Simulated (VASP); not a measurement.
MgSc, 2 atoms in the cell. It takes space group R-3m (No. 166, trigonal). Conventional cell: a = 3.331 Å, b = 3.331 Å, c = 16.731 Å, α = 90.00°, β = 90.00°, γ = 120.00°. Mg (site symmetry -3m) has 6 Mg at 3.33 Å and 6 Sc at 3.39 Å as nearest neighbours. Sc (site symmetry -3m) has 6 Sc at 3.33 Å and 6 Mg at 3.39 Å as nearest neighbours. The cell comes from a database or a generator and needn't be the stable form of this composition. The cell isn't the ideal one: Al replaced by Sc, lengths x 1.112, strained and moved within the space group.

| Quantity | Value |
| --- | --- |
| Program | VASP 6.6.1 |
| Task | single point |
| Functional | PBE |
| Potentials or basis | VASP PAW PBE potentials, release 64 (Mg, Sc_sv) |
| Cutoff | 520 eV |
| k mesh | 15 × 15 × 15 |
| Occupations | gaussian, width 0.1 eV |
| Spin | no spin polarisation |
| Dipole correction | no |
| Further INCAR settings | ALGO = Fast; EDIFF = 1e-06; NBANDS = 14 |

Potentials or basis: VASP PAW PBE potentials, release 64 (Mg, Sc_sv).

The run is started by

```console
$ cat potpaw_PBE.64/Mg/POTCAR potpaw_PBE.64/Sc_sv/POTCAR > POTCAR
$ mpirun -np 1 vasp_std > vasp.out
```

Hardware: 1 thread of Intel(R) Xeon(R) 6975P-C (Granite Rapids), on a shared host.

Q: Estimate the wall time of this run.

A: It took 5.9 min on 1 thread of Intel(R) Xeon(R) 6975P-C (Granite Rapids) (shared host), peak memory 0.54 GiB. Counts: scf iterations 14, k points 344.
